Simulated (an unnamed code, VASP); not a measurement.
# TaN in two plane-wave programs, part 2 of 3

One calculation is typed for both programs; each brings its own data sets. How far apart do they land? The cell is taken from a series of runs on this material, whose earlier steps may have relaxed, scaled, displaced or heated it; both programs get it as it stands.

VASP 6.6.1 and the unnamed code.

So far: Starting point; the unnamed code: zone-centre phonons, PBEsol.

### Step 3. VASP: zone-centre phonons, PBEsol

Level of this step: PBEsol; plane waves and PAW (N, Ta_pv) (VASP).

The same cell, functional, mesh and smearing now go to VASP, with its own data sets.

Lines of VASP's logs that name or quote its potential files are left out.

Contents of INCAR:

```
SYSTEM = TaN
PREC = Accurate
ENCUT = 600
EDIFF = 1E-08
NELM = 120
ISMEAR = 1
SIGMA = 0.2
LREAL = .FALSE.
ALGO = Normal
GGA = PS
NBANDS = 30
LASPH = .TRUE.
LORBIT = 11
LWAVE = .FALSE.
LCHARG = .FALSE.
ISIF = 2
IBRION = 8
GGA_COMPAT = .FALSE.
KPAR = 2
```

Contents of POSCAR:

```
TaN
1.0
    5.1438122749      0.0000000000      0.0000000000
   -2.5719061375      4.4546721024      0.0000000000
    0.0000000000      0.0000000000      2.9829020402
N Ta
3 3
Direct
    0.3945549797      0.9999999965      0.0000000000
    0.6054450249      0.6054450249      0.0000000000
    0.9999999965      0.3945549797      0.0000000000
    0.3333333318      0.6666666636      0.5000000000
    0.6666666636      0.3333333318      0.5000000000
    0.0000000035      0.0000000035      0.0000000000
```

Contents of KPOINTS:

```
Automatic mesh
0
Gamma
9 9 12
0 0 0
```

PAW data sets: N and Ta_pv (PBE family, release 64).

The run is started by

```
$ mpirun -np 2 vasp_std
```

What it wrote:

```text
[banner, memory and clock lines left out]
running    2 mpi-ranks, on    1 nodes
 distrk:  each k-point on    1 cores,    2 groups
 distr:  one band on    1 cores,    1 groups

 POSCAR found type information on POSCAR N Ta
 POSCAR found :  2 types and       6 ions
|                                                                             |
|               ----> ADVICE to this user running VASP <----                  |
|                                                                             |
|     You enforced a specific xc type in the INCAR file but a different       |
|     [... a line on the potential file left out ...]
|     I HOPE YOU KNOW WHAT YOU ARE DOING!                                     |
|                                                                             |

 LDA part: xc-table for (Slater+PW92), standard interpolation
 POSCAR, INCAR and KPOINTS ok, starting setup
 FFT: planning ... GRIDC
 FFT: planning ... GRID_SOFT
 FFT: planning ... GRID
 WAVECAR not read
 entering main loop
       N       E                     dE             d eps       ncg     rms          rms(c)
DAV:   1     0.475947950517E+03    0.47595E+03   -0.28723E+04  5040   0.186E+03
DAV:   2    -0.476898377236E+02   -0.52364E+03   -0.50425E+03  5772   0.514E+02
DAV:   3    -0.799882639682E+02   -0.32298E+02   -0.31793E+02  6178   0.121E+02
DAV:   4    -0.806864645315E+02   -0.69820E+00   -0.69291E+00  6220   0.173E+01
DAV:   5    -0.807047179210E+02   -0.18253E-01   -0.18237E-01  6286   0.218E+00    0.432E+01
DAV:   6    -0.716950952896E+02    0.90096E+01   -0.53732E+01  6434   0.408E+01    0.185E+01
DAV:   7    -0.714396823842E+02    0.25541E+00   -0.24081E+00  6082   0.911E+00    0.103E+01
DAV:   8    -0.713682505153E+02    0.71432E-01   -0.38217E-01  6100   0.403E+00    0.902E-01
DAV:   9    -0.713540145187E+02    0.14236E-01   -0.46337E-02  6402   0.153E+00    0.369E-01
DAV:  10    -0.713535978987E+02    0.41662E-03   -0.15767E-02  6600   0.651E-01    0.176E-01
DAV:  11    -0.713532053150E+02    0.39258E-03   -0.46204E-03  6566   0.388E-01    0.535E-02
DAV:  12    -0.713531571760E+02    0.48139E-04   -0.30776E-04  6446   0.104E-01    0.154E-02
DAV:  13    -0.713531567264E+02    0.44962E-06   -0.16180E-05  6884   0.243E-02    0.531E-03
DAV:  14    -0.713531565454E+02    0.18098E-06   -0.52350E-07  6246   0.528E-03    0.123E-03
DAV:  15    -0.713531564629E+02    0.82567E-07   -0.54818E-08  5766   0.178E-03    0.293E-04
DAV:  16    -0.713531564589E+02    0.39458E-08   -0.31050E-09  4014   0.453E-04
   1 F= -.71353156E+02 E0= -.71354657E+02  d E =0.450081E-02
 Linear response reoptimize wavefunctions to high precision
DAV:   1    -0.713531564547E+02    0.41919E-08   -0.18445E-09  4000   0.286E-04
DAV:   2    -0.713531564548E+02   -0.75488E-10   -0.39293E-10  3906   0.173E-04
 Linear response DOF=           7
 Linear response progress:
  Degree of freedom:   1/  7
       N       E                     dE             d eps       ncg     rms          rms(c)
RMM:   1    -0.253330935330E+00   -0.25333E+00    0.11051E-01 22334   0.239E+00
RMM:   2    -0.243952761970E+00    0.93782E-02   -0.13044E-02 17897   0.473E-01    0.372E-01
RMM:   3    -0.244934804109E+00   -0.98204E-03   -0.38491E-03 18081   0.212E-01    0.222E-01
RMM:   4    -0.246036490097E+00   -0.11017E-02   -0.66271E-04 17704   0.111E-01    0.662E-02
RMM:   5    -0.246334660714E+00   -0.29817E-03   -0.10273E-04 19661   0.414E-02    0.246E-02
RMM:   6    -0.246328397628E+00    0.62631E-05   -0.12966E-05 19716   0.157E-02    0.478E-03
RMM:   7    -0.246298829919E+00    0.29568E-04   -0.61469E-07 18113   0.583E-03    0.103E-03
RMM:   8    -0.246297310205E+00    0.15197E-05    0.20997E-07 20892   0.199E-03    0.516E-04
RMM:   9    -0.246298604870E+00   -0.12947E-05   -0.71235E-07 20407   0.695E-04    0.191E-04
RMM:  10    -0.246298213478E+00    0.39139E-06   -0.43202E-08 20219   0.359E-04    0.830E-05
RMM:  11    -0.246298473295E+00   -0.25982E-06   -0.14380E-07 21057   0.230E-04    0.212E-05
RMM:  12    -0.246298528001E+00   -0.54706E-07   -0.50776E-08 21358   0.168E-04    0.622E-06
RMM:  13    -0.246298514195E+00    0.13806E-07   -0.88678E-08 21709   0.150E-04    0.241E-06
RMM:  14    -0.246298511241E+00    0.29544E-08   -0.88744E-08 21666   0.145E-04    0.113E-06
 first order change of Fermi-energy   0.25069E+00
 force on displaced ion       1 direction 1 : -21.202   0.000   0.000
 Linear response progress:
  Degree of freedom:   2/  7
       N       E                     dE             d eps       ncg     rms          rms(c)
RMM:   1    -0.250678604952E+00   -0.25068E+00    0.13552E-01 36648   0.236E+00
RMM:   2    -0.242750107828E+00    0.79285E-02   -0.15532E-02 29425   0.479E-01    0.368E-01
RMM:   3    -0.243607495426E+00   -0.85739E-03   -0.33340E-03 30410   0.220E-01    0.230E-01
[...]
RMM:  11    -0.231995285361E+00   -0.36766E-07   -0.29425E-08 32771   0.177E-04    0.101E-05
RMM:  12    -0.231995319093E+00   -0.33731E-07   -0.60085E-08 34622   0.155E-04    0.248E-06
RMM:  13    -0.231995321912E+00   -0.28193E-08   -0.18573E-08 34464   0.146E-04    0.178E-06
 first order change of Fermi-energy  -0.14853E-03
 force on displaced ion       1 direction 3 :  -0.000   0.000 -15.432
 Linear response progress:
  Degree of freedom:   4/  7
       N       E                     dE             d eps       ncg     rms          rms(c)
[...]
Linear response progress:
  Degree of freedom:   5/  7
       N       E                     dE             d eps       ncg     rms          rms(c)
RMM:   1    -0.147684766577E+00   -0.14768E+00    0.10324E+01 10779   0.199E+01
RMM:   2    -0.173800499147E+00   -0.26116E-01   -0.39637E-02 16984   0.126E+00    0.131E-01
RMM:   3    -0.173296244232E+00    0.50425E-03   -0.74092E-03 18930   0.324E-01    0.718E-02
RMM:   4    -0.172721593756E+00    0.57465E-03   -0.90752E-04 21399   0.120E-01    0.261E-02
RMM:   5    -0.172535962403E+00    0.18563E-03   -0.89149E-05 21457   0.300E-02    0.724E-03
RMM:   6    -0.172480198666E+00    0.55764E-04   -0.33632E-05 21017   0.103E-02    0.142E-03
RMM:   7    -0.172478201133E+00    0.19975E-05   -0.20889E-05 20910   0.442E-03    0.483E-04
RMM:   8    -0.172478158117E+00    0.43016E-07   -0.14302E-05 21115   0.212E-03    0.152E-04
RMM:   9    -0.172479032214E+00   -0.87410E-06   -0.93969E-06 22356   0.117E-03    0.738E-05
RMM:  10    -0.172479448150E+00   -0.41594E-06   -0.60571E-06 20083   0.777E-04    0.302E-05
RMM:  11    -0.172479767605E+00   -0.31946E-06   -0.45239E-06 21392   0.557E-04    0.204E-05
RMM:  12    -0.172479717865E+00    0.49740E-07   -0.25344E-06 21796   0.410E-04    0.882E-06
RMM:  13    -0.172479788824E+00   -0.70959E-07   -0.21617E-06 22266   0.337E-04    0.554E-06
RMM:  14    -0.172479839471E+00   -0.50647E-07   -0.15279E-06 22011   0.292E-04    0.250E-06
RMM:  15    -0.172479795020E+00    0.44450E-07   -0.94963E-07 23853   0.258E-04    0.256E-06
RMM:  16    -0.172479870649E+00   -0.75629E-07   -0.89008E-07 22563   0.242E-04    0.265E-06
RMM:  17    -0.172479778267E+00    0.92382E-07   -0.50493E-07 23059   0.229E-04    0.448E-06
RMM:  18    -0.172479768741E+00    0.95261E-08   -0.41215E-07 23861   0.217E-04    0.639E-06
RMM:  19    -0.172479783877E+00   -0.15137E-07   -0.37108E-07 23646   0.211E-04    0.531E-06
RMM:  20    -0.172479783478E+00    0.39882E-09   -0.16686E-07 24374   0.207E-04    0.449E-06
RMM:  21    -0.172479793648E+00   -0.10170E-07   -0.21599E-07 24306   0.204E-04    0.436E-06
RMM:  22    -0.172479788299E+00    0.53492E-08   -0.95690E-08 23417   0.202E-04    0.429E-06
 first order change of Fermi-energy   0.17708E-03
 force on displaced ion       4 direction 3 :  -0.000   0.000 -20.026
 Linear response progress:
  Degree of freedom:   6/  7
       N       E                     dE             d eps       ncg     rms          rms(c)
RMM:   1    -0.176891455391E+00   -0.17689E+00    0.10874E+01 10831   0.190E+01
RMM:   2    -0.208329424099E+00   -0.31438E-01   -0.52356E-02 16632   0.128E+00    0.295E-01
RMM:   3    -0.207947430792E+00    0.38199E-03   -0.97146E-03 18988   0.313E-01    0.175E-01
RMM:   4    -0.207408751304E+00    0.53868E-03   -0.94583E-04 19971   0.134E-01    0.652E-02
RMM:   5    -0.207257444841E+00    0.15131E-03   -0.13359E-04 21011   0.444E-02    0.268E-02
RMM:   6    -0.207186051142E+00    0.71394E-04   -0.69718E-05 20855   0.195E-02    0.510E-03
RMM:   7    -0.207181220069E+00    0.48311E-05   -0.34875E-05 20622   0.116E-02    0.258E-03
RMM:   8    -0.207181065660E+00    0.15441E-06   -0.13188E-05 20431   0.556E-03    0.713E-04
RMM:   9    -0.207182857604E+00   -0.17919E-05   -0.80501E-06 21549   0.303E-03    0.797E-04
RMM:  10    -0.207183896264E+00   -0.10387E-05   -0.59526E-06 20513   0.203E-03    0.179E-04
RMM:  11    -0.207184583483E+00   -0.68722E-06   -0.31947E-06 22062   0.109E-03    0.271E-04
RMM:  12    -0.207184771993E+00   -0.18851E-06   -0.25317E-06 20344   0.853E-04    0.234E-05
RMM:  13    -0.207184752215E+00    0.19778E-07   -0.13835E-06 21937   0.512E-04    0.251E-05
RMM:  14    -0.207184929784E+00   -0.17757E-06   -0.13224E-06 21805   0.388E-04    0.259E-05
[...]
RMM:  19    -0.207185078236E+00    0.74847E-08   -0.37623E-07 24159   0.249E-04    0.215E-06
RMM:  20    -0.207185061544E+00    0.16691E-07   -0.36398E-07 23329   0.244E-04    0.492E-06
RMM:  21    -0.207185074648E+00   -0.13103E-07   -0.27185E-07 23421   0.240E-04    0.267E-06
RMM:  22    -0.207185081599E+00   -0.69515E-08   -0.27535E-07 24350   0.236E-04    0.234E-06
RMM:  23    -0.207185085463E+00   -0.38637E-08   -0.20859E-07 24628   0.234E-04    0.167E-06
RMM:  24    -0.207185088376E+00   -0.29130E-08   -0.21504E-07 24153   0.233E-04    0.147E-06
RMM:  25    -0.207185086664E+00    0.17118E-08   -0.19444E-07 22884   0.232E-04    0.161E-06
RMM:  26    -0.207185089496E+00   -0.28314E-08   -0.18693E-07 23576   0.231E-04    0.150E-06
 first order change of Fermi-energy  -0.36760E-03
 force on displaced ion       6 direction 1 : -28.482   0.000   0.000
 Linear response progress:
  Degree of freedom:   7/  7
       N       E                     dE             d eps       ncg     rms          rms(c)
RMM:   1    -0.134535130529E+00   -0.13454E+00    0.12675E+01  8072   0.169E+01
RMM:   2    -0.159608250666E+00   -0.25073E-01   -0.35771E-02 11125   0.104E+00    0.137E-01
RMM:   3    -0.158426634203E+00    0.11816E-02   -0.50597E-03 12716   0.258E-01    0.699E-02
RMM:   4    -0.157519924643E+00    0.90671E-03   -0.74907E-04 13972   0.108E-01    0.322E-02
RMM:   5    -0.157170037613E+00    0.34989E-03   -0.71810E-05 14450   0.307E-02    0.333E-03
RMM:   6    -0.157167741930E+00    0.22957E-05   -0.35101E-05 14170   0.886E-03    0.126E-03
RMM:   7    -0.157172281311E+00   -0.45394E-05   -0.15632E-05 14952   0.309E-03    0.344E-04
RMM:   8    -0.157175085892E+00   -0.28046E-05   -0.86892E-06 14854   0.122E-03    0.807E-05
RMM:   9    -0.157175511718E+00   -0.42583E-06   -0.48562E-06 15218   0.681E-04    0.579E-05
RMM:  10    -0.157175990600E+00   -0.47888E-06   -0.26993E-06 14611   0.457E-04    0.285E-05
RMM:  11    -0.157176255862E+00   -0.26526E-06   -0.15734E-06 15651   0.327E-04    0.987E-06
RMM:  12    -0.157176340512E+00   -0.84650E-07   -0.94228E-07 15179   0.258E-04    0.394E-06
RMM:  13    -0.157176351906E+00   -0.11394E-07   -0.58665E-07 15912   0.219E-04    0.528E-06
RMM:  14    -0.157176291497E+00    0.60409E-07   -0.38134E-07 15029   0.199E-04    0.135E-05
RMM:  15    -0.157176402558E+00   -0.11106E-06   -0.23880E-07 14792   0.190E-04    0.369E-06
RMM:  16    -0.157176425278E+00   -0.22720E-07   -0.17331E-07 16483   0.177E-04    0.233E-06
RMM:  17    -0.157176435031E+00   -0.97532E-08   -0.10857E-07 15743   0.170E-04    0.179E-06
RMM:  18    -0.157176432379E+00    0.26524E-08   -0.82674E-08 14468   0.167E-04    0.279E-06
 first order change of Fermi-energy   0.48146E-03
 force on displaced ion       6 direction 3 :   0.000  -0.000 -11.186
 Linear response finished
```

[end of part 2 of 3]

[Lines on the potential files, build, host, timing and source positions are cut from VASP's logs without a mark.]

[Logs are printed without paths, hosts, clocks, repeated set-up lines and the standing remarks that a program may print on its own settings, such as how far it seeks lower states.]

[Hosts, paths, dates, database ids (printed as entryN), source tags and the programs' standing remarks are cut or masked in the printed files.]

[VASP runs that did not converge can be left out without a line of their own.]
